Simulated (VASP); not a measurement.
# Bi2Te3 (Tellurobismuthite) with PBE: from relaxation to properties, part 2 of 5

What structure and properties does PBE give Bi2Te3 (Tellurobismuthite), and how near are they to the measured ones? The start is a cell from a database of measured crystal structures.

VASP 6.6.1, plane waves and PAW; the level of theory is named at each step.

So far, gap on the k-mesh (eV): step 2 (full relaxation (PBE)) 0.471. The relaxed cell has a = 4.443, c = 31.775 Å (conventional setting).

## 3. Second relaxation

Level of this step: PBE; plane waves and PAW (Bi_d, Te) (VASP).

The basis stayed that of the start cell while the cell moved. A rerun from the cell reached resets it; the error of the finite cutoff stays.

INCAR

```
SYSTEM = Bi2Te3
PREC = Accurate
ENCUT = 400
EDIFF = 1E-06
NELM = 100
ISMEAR = 0
SIGMA = 0.05
LREAL = .FALSE.
ALGO = Normal
GGA = PE
NBANDS = 30
LORBIT = 11
LWAVE = .FALSE.
LCHARG = .FALSE.
KPAR = 4
IBRION = 2
NSW = 60
ISIF = 3
EDIFFG = -0.01
```

POSCAR

```
Bi2Te3
1.0
    2.2213195491      1.2824794396     10.5916137924
   -2.2213195491      1.2824794396     10.5916137924
    0.0000000000     -2.5649588793     10.5916137924
Bi Te
2 3
Direct
    0.3977426370      0.3977426370      0.3977426370
    0.6022573630      0.6022573630      0.6022573630
    0.0000000000      0.0000000000      0.0000000000
    0.2145971817      0.2145971817      0.2145971817
    0.7854028183      0.7854028183      0.7854028183
```

KPOINTS

```
Automatic mesh
0
Gamma
5 5 5
0 0 0
```

The projector-augmented-wave data sets are Bi_d and Te (PBE family, release 64).

Started as:

```
$ mpirun -np 4 vasp_std
```

Log:

```text
[... set-up lines as in an earlier step ...]
 entering main loop
       N       E                     dE             d eps       ncg     rms          rms(c)
DAV:   1     0.386200435501E+03    0.38620E+03   -0.18999E+04  1148   0.125E+03
DAV:   2     0.202017754234E+02   -0.36600E+03   -0.35497E+03  1256   0.345E+02
DAV:   3    -0.171052587527E+02   -0.37307E+02   -0.35722E+02  1436   0.129E+02
DAV:   4    -0.186628947853E+02   -0.15576E+01   -0.15452E+01  1340   0.286E+01
DAV:   5    -0.187259227000E+02   -0.63028E-01   -0.63003E-01  1554   0.555E+00    0.653E+00
DAV:   6    -0.183872545216E+02    0.33867E+00   -0.51271E-01  1396   0.529E+00    0.511E+00
DAV:   7    -0.183954784413E+02   -0.82239E-02   -0.24349E-01  1412   0.207E+00    0.161E+00
DAV:   8    -0.183999038053E+02   -0.44254E-02   -0.28252E-02  1278   0.957E-01    0.634E-01
DAV:   9    -0.184000669289E+02   -0.16312E-03   -0.16173E-03  1406   0.364E-01    0.302E-01
DAV:  10    -0.184004180667E+02   -0.35114E-03   -0.12690E-03  1334   0.162E-01    0.646E-02
DAV:  11    -0.184004643513E+02   -0.46285E-04   -0.72794E-05  1318   0.473E-02    0.418E-02
DAV:  12    -0.184004723456E+02   -0.79943E-05   -0.19699E-05  1166   0.213E-02    0.102E-02
DAV:  13    -0.184004746242E+02   -0.22786E-05   -0.43300E-06  1054   0.158E-02    0.386E-03
DAV:  14    -0.184004749350E+02   -0.31077E-06   -0.35887E-07   678   0.488E-03
   1 F= -.18400475E+02 E0= -.18400475E+02  d E =-.184005E+02
 curvature:   0.00 expect dE= 0.000E+00 dE for cont linesearch  0.000E+00
 trial: gam= 0.00000 g(F)=  0.212E-05 g(S)=  0.175E-03 ort = 0.000E+00 (trialstep = 0.100E+01)
 search vector abs. value=  0.177E-03
 bond charge predicted
       N       E                     dE             d eps       ncg     rms          rms(c)
DAV:   1    -0.184023627333E+02   -0.18881E-02   -0.55363E-02  1436   0.253E+00    0.231E-01
DAV:   2    -0.184008743169E+02    0.14884E-02   -0.30364E-03  1412   0.634E-01    0.980E-02
DAV:   3    -0.184005236634E+02    0.35065E-03   -0.12771E-03  1436   0.370E-01    0.182E-02
DAV:   4    -0.184005209891E+02    0.26742E-05   -0.47060E-05  1346   0.434E-02    0.159E-02
DAV:   5    -0.184005174279E+02    0.35612E-05   -0.47753E-06  1166   0.166E-02    0.957E-03
DAV:   6    -0.184005153829E+02    0.20450E-05   -0.13360E-06   672   0.850E-03    0.183E-03
DAV:   7    -0.184005153882E+02   -0.52278E-08   -0.34523E-07   618   0.661E-03
   2 F= -.18400515E+02 E0= -.18400515E+02  d E =-.404532E-04
[...]
3 F= -.18400531E+02 E0= -.18400531E+02  d E =-.556255E-04
[...]
4 F= -.18400531E+02 E0= -.18400531E+02  d E =-.558054E-04
[...]
5 F= -.18400530E+02 E0= -.18400530E+02  d E =-.552173E-04
[...]
6 F= -.18400547E+02 E0= -.18400547E+02  d E =-.164867E-04
 ZBRENT: can't locate minimum, use default step
 trial-energy change:   -0.000016  1 .order   -0.000018   -0.000020   -0.000016
 step:   3.7875(harm=  4.4775)  dis= 0.00211  next Energy=   -18.400578 (dE=-0.474E-04)
 bond charge predicted
       N       E                     dE             d eps       ncg     rms          rms(c)
DAV:   1    -0.184007992674E+02   -0.25242E-03   -0.14382E-02  1158   0.798E-01    0.915E-02
DAV:   2    -0.184006557579E+02    0.14351E-03   -0.63389E-04  1254   0.249E-01    0.490E-02
DAV:   3    -0.184005962329E+02    0.59525E-04   -0.94872E-05  1562   0.965E-02    0.262E-02
DAV:   4    -0.184005800394E+02    0.16193E-04   -0.24609E-05  1642   0.536E-02    0.704E-03
DAV:   5    -0.184005793162E+02    0.72321E-06   -0.66006E-06  1164   0.207E-02
   7 F= -.18400579E+02 E0= -.18400579E+02  d E =-.491640E-04
 curvature:  -2.46 expect dE=-0.399E-04 dE for cont linesearch -0.769E-05
 trial: gam= 0.26148 g(F)=  0.141E-04 g(S)=  0.208E-05 ort = 0.869E-05 (trialstep = 0.151E+01)
 search vector abs. value=  0.224E-04
 reached required accuracy - stopping structural energy minimisation
```

It took 4.7 min on 4 MPI ranks of Intel Xeon Platinum 8488C (Sapphire Rapids), shared host; peak memory 3.3 GiB.

Parts of OUTCAR (step 3):

```text
  LATTYP: Found a trigonal (rhomboedric) cell.
 ALAT       =    10.8977656783
 COS(alpha) =     0.9169045695

The static configuration has the point symmetry D_3d.

 Found     19 irreducible k-points:

   dimension x,y,z NGX =    72 NGY =   72 NGZ =   72
   dimension x,y,z NGXF=   144 NGYF=  144 NGZF=  144

   ENCUT  =  400.0 eV  29.40 Ry    5.42 a.u.  17.77 17.77 17.77*2*pi/ulx,y,z

   NELECT =      48.0000    total number of electrons

 E-fermi :   5.4296

 k-point     1 :       0.0000    0.0000    0.0000
  band No.  band energies     occupation
    ...
     20       3.8591      2.00000
     21       3.8591      2.00000
     22       4.5514      2.00000
     23       4.5514      2.00000
     24       5.1880      2.00000
     25       5.6669      0.00000
     26       6.2183      0.00000
     27       6.2183      0.00000
     28       7.2192      0.00000
     29       7.4188      0.00000
    ...

 k-point     2 :       0.2000    0.0000    0.0000
  band No.  band energies     occupation
    ...
     20       3.5260      2.00000
     21       3.9471      2.00000
     22       4.3770      2.00000
     23       4.4893      2.00000
     24       4.8295      2.00000
     25       6.4248      0.00000
     26       6.7588      0.00000
     27       6.9051      0.00000
     28       7.5774      0.00000
     29       7.6670      0.00000
    ...

  Total       -0.0099108     -0.0099108     -0.0044176      0.0000000      0.0000000      0.0000000
  in kB       -0.0875192     -0.0875192     -0.0390103      0.0000000      0.0000000      0.0000000
  external PRESSURE =      -0.0713495 kB  Pullay stress =       0.0000000 kB

  energy-cutoff  :      400.00
  volume of cell :      181.43
      direct lattice vectors                 reciprocal lattice vectors
     2.221598871  1.282640706 10.611967748     0.225063132  0.129940260  0.031411077
    -2.221598871  1.282640706 10.611967748    -0.225063132  0.129940260  0.031411077
     0.000000000 -2.565281412 10.611967748     0.000000000 -0.259880520  0.031411077

 POSITION                                       TOTAL-FORCE (eV/Angst)
 -----------------------------------------------------------------------------------
      0.00000     -0.00000     12.66246        -0.000000      0.000000     -0.008909
      0.00000     -0.00000     19.17344         0.000000     -0.000000      0.008909
     -0.00000      0.00000      0.00000         0.000000      0.000000      0.000000
      0.00000     -0.00000      6.83397         0.000000     -0.000000      0.008169
      0.00000     -0.00000     25.00194        -0.000000      0.000000     -0.008169
 -----------------------------------------------------------------------------------
    total drift:                               -0.000000     -0.000000      0.000000

  FREE ENERGIE OF THE ION-ELECTRON SYSTEM (eV)
  ---------------------------------------------------
  free  energy   TOTEN  =       -18.4005793162 eV

  energy  without entropy=      -18.4005793162  energy(sigma->0) =      -18.40057932

 total charge
# of ion       s       p       d       tot
------------------------------------------
    1        1.601   1.108   9.943  12.651
    2        1.601   1.108   9.943  12.651
    3        1.382   1.971   0.020   3.373
    4        1.401   1.915   0.019   3.335
    5        1.401   1.915   0.019   3.335
--------------------------------------------------
tot          7.385   8.016  19.944  35.345

[... 4 parts as in an earlier step ...]

[... 6 further parts left out ...]
```

Step by step:

```csv
step,energy less that of the first step (eV),largest force (eV/Å),pressure (GPa),volume (Å³)
1,0.0000,0.0045,0.07,181.04
2,0.0000,0.0164,-0.04,181.43
3,-0.0001,0.0100,0.00,181.29
4,-0.0001,0.0110,0.00,181.31
5,-0.0001,0.0117,0.00,181.33
6,-0.0001,0.0108,-0.01,181.35
7,-0.0001,0.0089,-0.01,181.43
```

```csv
"conventional cell, symmetrised",before,after,change
a (Å),4.443,4.443,+0.0 %
b (Å),4.443,4.443,+0.0 %
c (Å),31.775,31.836,+0.2 %
volume (Å³/atom),36.21,36.29,+0.2 %
```

The relaxed structure:

```cif
data_structure
_symmetry_space_group_name_H-M 'P 1'
_symmetry_Int_Tables_number 1
_cell_length_a 10.9176
_cell_length_b 10.9176
_cell_length_c 10.9176
_cell_angle_alpha 23.482
_cell_angle_beta 23.482
_cell_angle_gamma 23.482
_cell_volume 181.43
loop_
_atom_site_label
_atom_site_type_symbol
_atom_site_fract_x
_atom_site_fract_y
_atom_site_fract_z
_atom_site_occupancy
Bi1 Bi 0.39774 0.39774 0.39774 1
Bi2 Bi 0.60226 0.60226 0.60226 1
Te3 Te 0.00000 0.00000 0.00000 1
Te4 Te 0.21466 0.21466 0.21466 1
Te5 Te 0.78534 0.78534 0.78534 1
```

Numbers from this step:

```yaml
free_energy_toten: -18.40 eV
fermi_energy: 5.430 eV
pressure: -0.007135 GPa
scf_cycles_over_all_ionic_steps: 43
gap_on_the_k_mesh: 0.4789 eV
least_direct_gap_on_the_k_mesh: 0.4789 eV
```

It ends with a largest force of 0.009 eV/Å and a pressure of -0.01 GPa.

## 4. Density, ELF and potential (PBE)

A single point on the relaxed cell gives a clean self-consistent state, with density, ELF and potential written out.

Changes to INCAR since step 3:

```diff
@@ -13,7 +13,5 @@
 LWAVE = .FALSE.
-LCHARG = .FALSE.
-KPAR = 4
-IBRION = 2
-NSW = 60
-ISIF = 3
-EDIFFG = -0.01
+LCHARG = .TRUE.
+ISIF = 2
+LELF = .TRUE.
+LVHAR = .TRUE.
```

POSCAR

```
Bi2Te3
1.0
    2.2215988708      1.2826407060     10.6119677477
   -2.2215988708      1.2826407060     10.6119677477
    0.0000000000     -2.5652814122     10.6119677477
Bi Te
2 3
Direct
    0.3977415864      0.3977415864      0.3977415864
    0.6022584136      0.6022584136      0.6022584136
    0.0000000000      0.0000000000      0.0000000000
    0.2146622156      0.2146622156      0.2146622156
    0.7853377844      0.7853377844      0.7853377844
```

KPOINTS is that of step 3.

Started as:

```
$ mpirun -np 4 vasp_std
```

Log:

```text
[banner, memory and clock lines left out]
running    4 mpi-ranks, on    1 nodes
 distrk:  each k-point on    4 cores,    1 groups
 distr:  one band on    1 cores,    4 groups

 POSCAR found type information on POSCAR BiTe
 POSCAR found :  2 types and       5 ions
 LDA part: xc-table for (Slater+PW92), standard interpolation
|                                                                             |
|           W    W    AA    RRRRR   N    N  II  N    N   GGGG   !!!           |
|           W    W   A  A   R    R  NN   N  II  NN   N  G    G  !!!           |
|           W    W  A    A  R    R  N N  N  II  N N  N  G       !!!           |
|           W WW W  AAAAAA  RRRRR   N  N N  II  N  N N  G  GGG   !            |
|           WW  WW  A    A  R   R   N   NN  II  N   NN  G    G                |
|           W    W  A    A  R    R  N    N  II  N    N   GGGG   !!!           |
|                                                                             |
|     The number of bands has been changed from the values supplied in        |
|     The orbitals not found in the WAVECAR file will be initialized with     |
|     random numbers, which is usually adequate. For correlated               |
|     calculations, however, you should redo the groundstate calculation.     |
|     I found NBANDS = 30. Now, NBANDS = 32.                                  |
|                                                                             |

 POSCAR, INCAR and KPOINTS ok, starting setup
 FFT: planning ... GRIDC
 FFT: planning ... GRID_SOFT
 FFT: planning ... GRID
 WAVECAR not read
 entering main loop
       N       E                     dE             d eps       ncg     rms          rms(c)
DAV:   1     0.387984347927E+03    0.38798E+03   -0.18819E+04  1232   0.117E+03
DAV:   2     0.201397916742E+02   -0.36784E+03   -0.35383E+03  1304   0.331E+02
DAV:   3    -0.172551359387E+02   -0.37395E+02   -0.36167E+02  1584   0.123E+02
DAV:   4    -0.186748915388E+02   -0.14198E+01   -0.14173E+01  1336   0.270E+01
DAV:   5    -0.187283397683E+02   -0.53448E-01   -0.53446E-01  1784   0.493E+00    0.651E+00
DAV:   6    -0.183876443569E+02    0.34070E+00   -0.41815E-01  1576   0.497E+00    0.491E+00
DAV:   7    -0.183961042564E+02   -0.84599E-02   -0.23694E-01  1544   0.198E+00    0.158E+00
DAV:   8    -0.184001393476E+02   -0.40351E-02   -0.28150E-02  1352   0.903E-01    0.616E-01
DAV:   9    -0.184003123073E+02   -0.17296E-03   -0.16404E-03  1528   0.339E-01    0.297E-01
DAV:  10    -0.184006545816E+02   -0.34227E-03   -0.10391E-03  1408   0.142E-01    0.588E-02
DAV:  11    -0.184006956181E+02   -0.41037E-04   -0.59250E-05  1528   0.402E-02    0.335E-02
DAV:  12    -0.184007043411E+02   -0.87230E-05   -0.14064E-05  1264   0.168E-02    0.873E-03
DAV:  13    -0.184007065756E+02   -0.22345E-05   -0.29978E-06  1152   0.128E-02    0.271E-03
DAV:  14    -0.184007066608E+02   -0.85167E-07   -0.30898E-07   968   0.405E-03
   1 F= -.18400707E+02 E0= -.18400707E+02  d E =-.214890E-12
```

Elapsed: 71 s, on 4 MPI ranks; peak memory 1.3 GiB; 4.7 min of CPU time.

OUTCAR, selected parts (step 4):

```text
  LATTYP: Found a trigonal (rhomboedric) cell.
 ALAT       =    10.9176246593
 COS(alpha) =     0.9171857699

The static configuration has the point symmetry D_3d.

 Found     19 irreducible k-points:

   k-points           NKPTS =     19   k-points in BZ     NKDIM =     19   number of bands    NBANDS=     32

   ENCUT  =  400.0 eV  29.40 Ry    5.42 a.u.  17.80 17.80 17.80*2*pi/ulx,y,z

   NELECT =      48.0000    total number of electrons

 E-fermi :   5.4389

 k-point     1 :       0.0000    0.0000    0.0000
  band No.  band energies     occupation
    ...
     20       3.8591      2.00000
     21       3.8591      2.00000
     22       4.5514      2.00000
     23       4.5514      2.00000
     24       5.1879      2.00000
     25       5.6668      0.00000
     26       6.2183      0.00000
     27       6.2183      0.00000
     28       7.2191      0.00000
     29       7.4187      0.00000
    ...

 k-point     2 :       0.2000    0.0000    0.0000
  band No.  band energies     occupation
    ...
     20       3.5260      2.00000
     21       3.9470      2.00000
     22       4.3769      2.00000
     23       4.4893      2.00000
     24       4.8294      2.00000
     25       6.4247      0.00000
     26       6.7588      0.00000
     27       6.9051      0.00000
     28       7.5774      0.00000
     29       7.6669      0.00000
    ...

  Total       -0.0080799     -0.0080799     -0.0057498      0.0000000      0.0000000      0.0000000
  in kB       -0.0713508     -0.0713508     -0.0507741      0.0000000      0.0000000      0.0000000
  external PRESSURE =      -0.0644919 kB  Pullay stress =       0.0000000 kB

 POSITION                                       TOTAL-FORCE (eV/Angst)
 -----------------------------------------------------------------------------------
      0.00000     -0.00000     12.66246        -0.000000      0.000000     -0.008728
      0.00000     -0.00000     19.17344        -0.000000     -0.000000      0.008728
      0.00000      0.00000      0.00000         0.000000      0.000000     -0.000000
      0.00000     -0.00000      6.83397        -0.000000     -0.000000      0.008172
      0.00000     -0.00000     25.00194        -0.000000      0.000000     -0.008172
 -----------------------------------------------------------------------------------
    total drift:                                0.000000      0.000000      0.000000

  FREE ENERGIE OF THE ION-ELECTRON SYSTEM (eV)
  ---------------------------------------------------
  free  energy   TOTEN  =       -18.4007066608 eV

  energy  without entropy=      -18.4007066608  energy(sigma->0) =      -18.40070666

[... 5 parts as in an earlier step ...]

[... 6 further parts left out ...]
```

Numbers from this step:

```
SCF cycles   : 14
bands        : 32
Fermi energy : 5.439 eV
pressure     : -0.006449 GPa
```

Valence electrons inside each PAW sphere by angular momentum. Sphere charges, by row:

```csv
atom,s (e),p (e),d (e),tot (e)
Bi1,1.601,1.108,9.943,12.65
Bi2,1.601,1.108,9.943,12.65
Te3,1.382,1.971,0.02,3.373
Te4,1.401,1.915,0.019,3.335
Te5,1.401,1.915,0.019,3.335
```

Valence density in the ac plane of the cell as run, not the conventional one, at fractional y = 0.000, with atoms of Te within 0.2 Å of it. It is the smooth field of the valence electrons, not physical close to the nuclei.

Values in e/Å³, 13 rows by 16 columns, each cell a mean:
```
 0.00  0.22  0.34  0.10  0.05  0.07  0.13  0.14  0.09  0.06  0.06  0.05  0.03  0.04  0.15  0.36
 0.34  0.36  0.46  0.34  0.11  0.06  0.12  0.24  0.29  0.17  0.06  0.03  0.03  0.02  0.03  0.10
 0.07  0.23  0.44  0.48  0.27  0.10  0.08  0.17  0.36  0.44  0.29  0.09  0.03  0.02  0.03  0.03
 0.04  0.06  0.14  0.26  0.28  0.17  0.09  0.10  0.20  0.42  0.51  0.37  0.13  0.03  0.03  0.04
 0.09  0.08  0.07  0.09  0.13  0.13  0.09  0.08  0.11  0.21  0.41  0.52  0.41  0.15  0.05  0.06
 0.11  0.18  0.17  0.11  0.09  0.08  0.07  0.06  0.07  0.11  0.18  0.33  0.45  0.36  0.14  0.06
 0.07  0.18  0.33  0.30  0.19  0.12  0.08  0.05  0.05  0.06  0.09  0.13  0.21  0.30  0.24  0.11
 0.07  0.08  0.25  0.46  0.44  0.27  0.14  0.09  0.06  0.07  0.09  0.09  0.09  0.12  0.16  0.13
 0.07  0.04  0.07  0.26  0.49  0.50  0.32  0.15  0.09  0.09  0.13  0.17  0.13  0.08  0.07  0.08
 0.04  0.03  0.03  0.05  0.22  0.46  0.49  0.30  0.14  0.09  0.12  0.26  0.35  0.24  0.10  0.05
 0.05  0.03  0.02  0.02  0.04  0.15  0.35  0.40  0.24  0.11  0.08  0.17  0.42  0.50  0.38  0.16
 0.23  0.06  0.03  0.03  0.03  0.04  0.09  0.21  0.25  0.16  0.07  0.06  0.19  0.45  0.30  0.36
 0.19  0.30  0.08  0.03  0.04  0.06  0.07  0.07  0.10  0.12  0.09  0.05  0.05  0.18  0.38 -0.08
```
Columns run along a (10.9 Å), rows up along c (10.9 Å). Atoms in or near the plane, at fractional coordinates: Te at (0.00, 0.00).

ELF in the ac plane of the cell as run, not the conventional one, at fractional y = 0.000, with atoms of Te within 0.2 Å of it. It is the smooth field of the valence electrons, not physical close to the nuclei.

Ten even steps from '0' (0.03) to '9' (0.88), each cell a mean:
```
6689852001356753112333100014898
8778986200246788631011100001479
8988998620025789985200000000026
5899999862112578999741000000001
1368999985211258999996200000000
0024799998521135899999830000000
1001257898741123589999985100111
3210013577753112357999999610023
5543111234553111234799999961014
6776421112232111123468999996102
4788764211111100012235799999511
1489987532211000001122468999851
1158999874322100001111235788874
3116999998532210011211112357776
5201699999864321112343211123566
4310169999997432112466642101234
2210015999999753211368886420011
0110001489999985311247999863100
0000000037999998531125899998520
1000000002589999852112689999974
5200000000037999875210268999998
8630000000001478887420026898889
8974100012221025777641002689867
6898510002344311246642100158986
```
Columns run along a (10.9 Å), rows up along c (10.9 Å). Atoms in or near the plane, at fractional coordinates: Te at (0.00, 0.00).

Electrostatic potential energy in the ac plane of the cell as run, not the conventional one, at fractional y = 0.000, with atoms of Te within 0.2 Å of it. With pseudopotentials it is smooth inside the atoms' cores, unlike the true potential.

Values in eV, 13 rows by 16 columns, each cell a mean:
```
-63 -60 -15   2   3   3   1   1   3   4   3   4   4   3   0 -29
-17 -53 -55 -10   2   3   2  -2  -4   0   3   4   4   4   3   2
  3  -3 -24 -22  -2   2   2   1  -7 -17  -5   3   4   4   4   3
  3   3   1  -2  -3   1   2   1   0 -13 -32 -13   2   4   4   4
  2   3   3   2   2   2   3   2   1   0 -11 -32 -15   1   4   3
  2   0   0   2   1   2   3   3   2   0   0  -5 -17  -8   1   3
  3   0  -5  -4   0   1   2   3   3   2   1   1   0  -4  -2   2
  3   3  -3 -18 -15  -2   0   1   3   3   3   2   2   2   1   1
  3   4   3  -4 -29 -26  -4   0   1   2   2   1   2   2   3   3
  4   4   4   4  -2 -23 -24  -4   1   2   2  -2  -6  -2   2   3
  3   4   4   4   4   1  -9 -10  -2   2   2   1 -14 -39 -19   0
 -5   3   4   4   4   4   3  -1  -2   1   3   3  -1 -34 -64 -42
-54 -12   3   3   4   3   3   3   2   1   3   3   3  -1 -38 -65
```
Columns run along a (10.9 Å; values clipped at the 3rd and 97th percentile), rows up along c (10.9 Å). Atoms in or near the plane, at fractional coordinates: Te at (0.00, 0.00).

In this run the pressure is -0.01 GPa, small enough to go on.

(Continued in part 3 of 5.)

[Lines on the potential files, build, host, timing and source positions are cut from VASP's logs without a mark.]

[Logs are printed without paths, hosts, clocks, repeated set-up lines and the standing remarks that a program may print on its own settings, such as how far it seeks lower states.]

[Hosts, paths, dates, database ids (printed as entryN), source tags and the programs' standing remarks are cut or masked in the printed files.]

[A measured line is paired with the nearest computed mode of its activity, which favours agreement.]

[In band tables of VASP the shares of atoms and orbitals are scaled to a sum of 1 inside the atoms' spheres.]
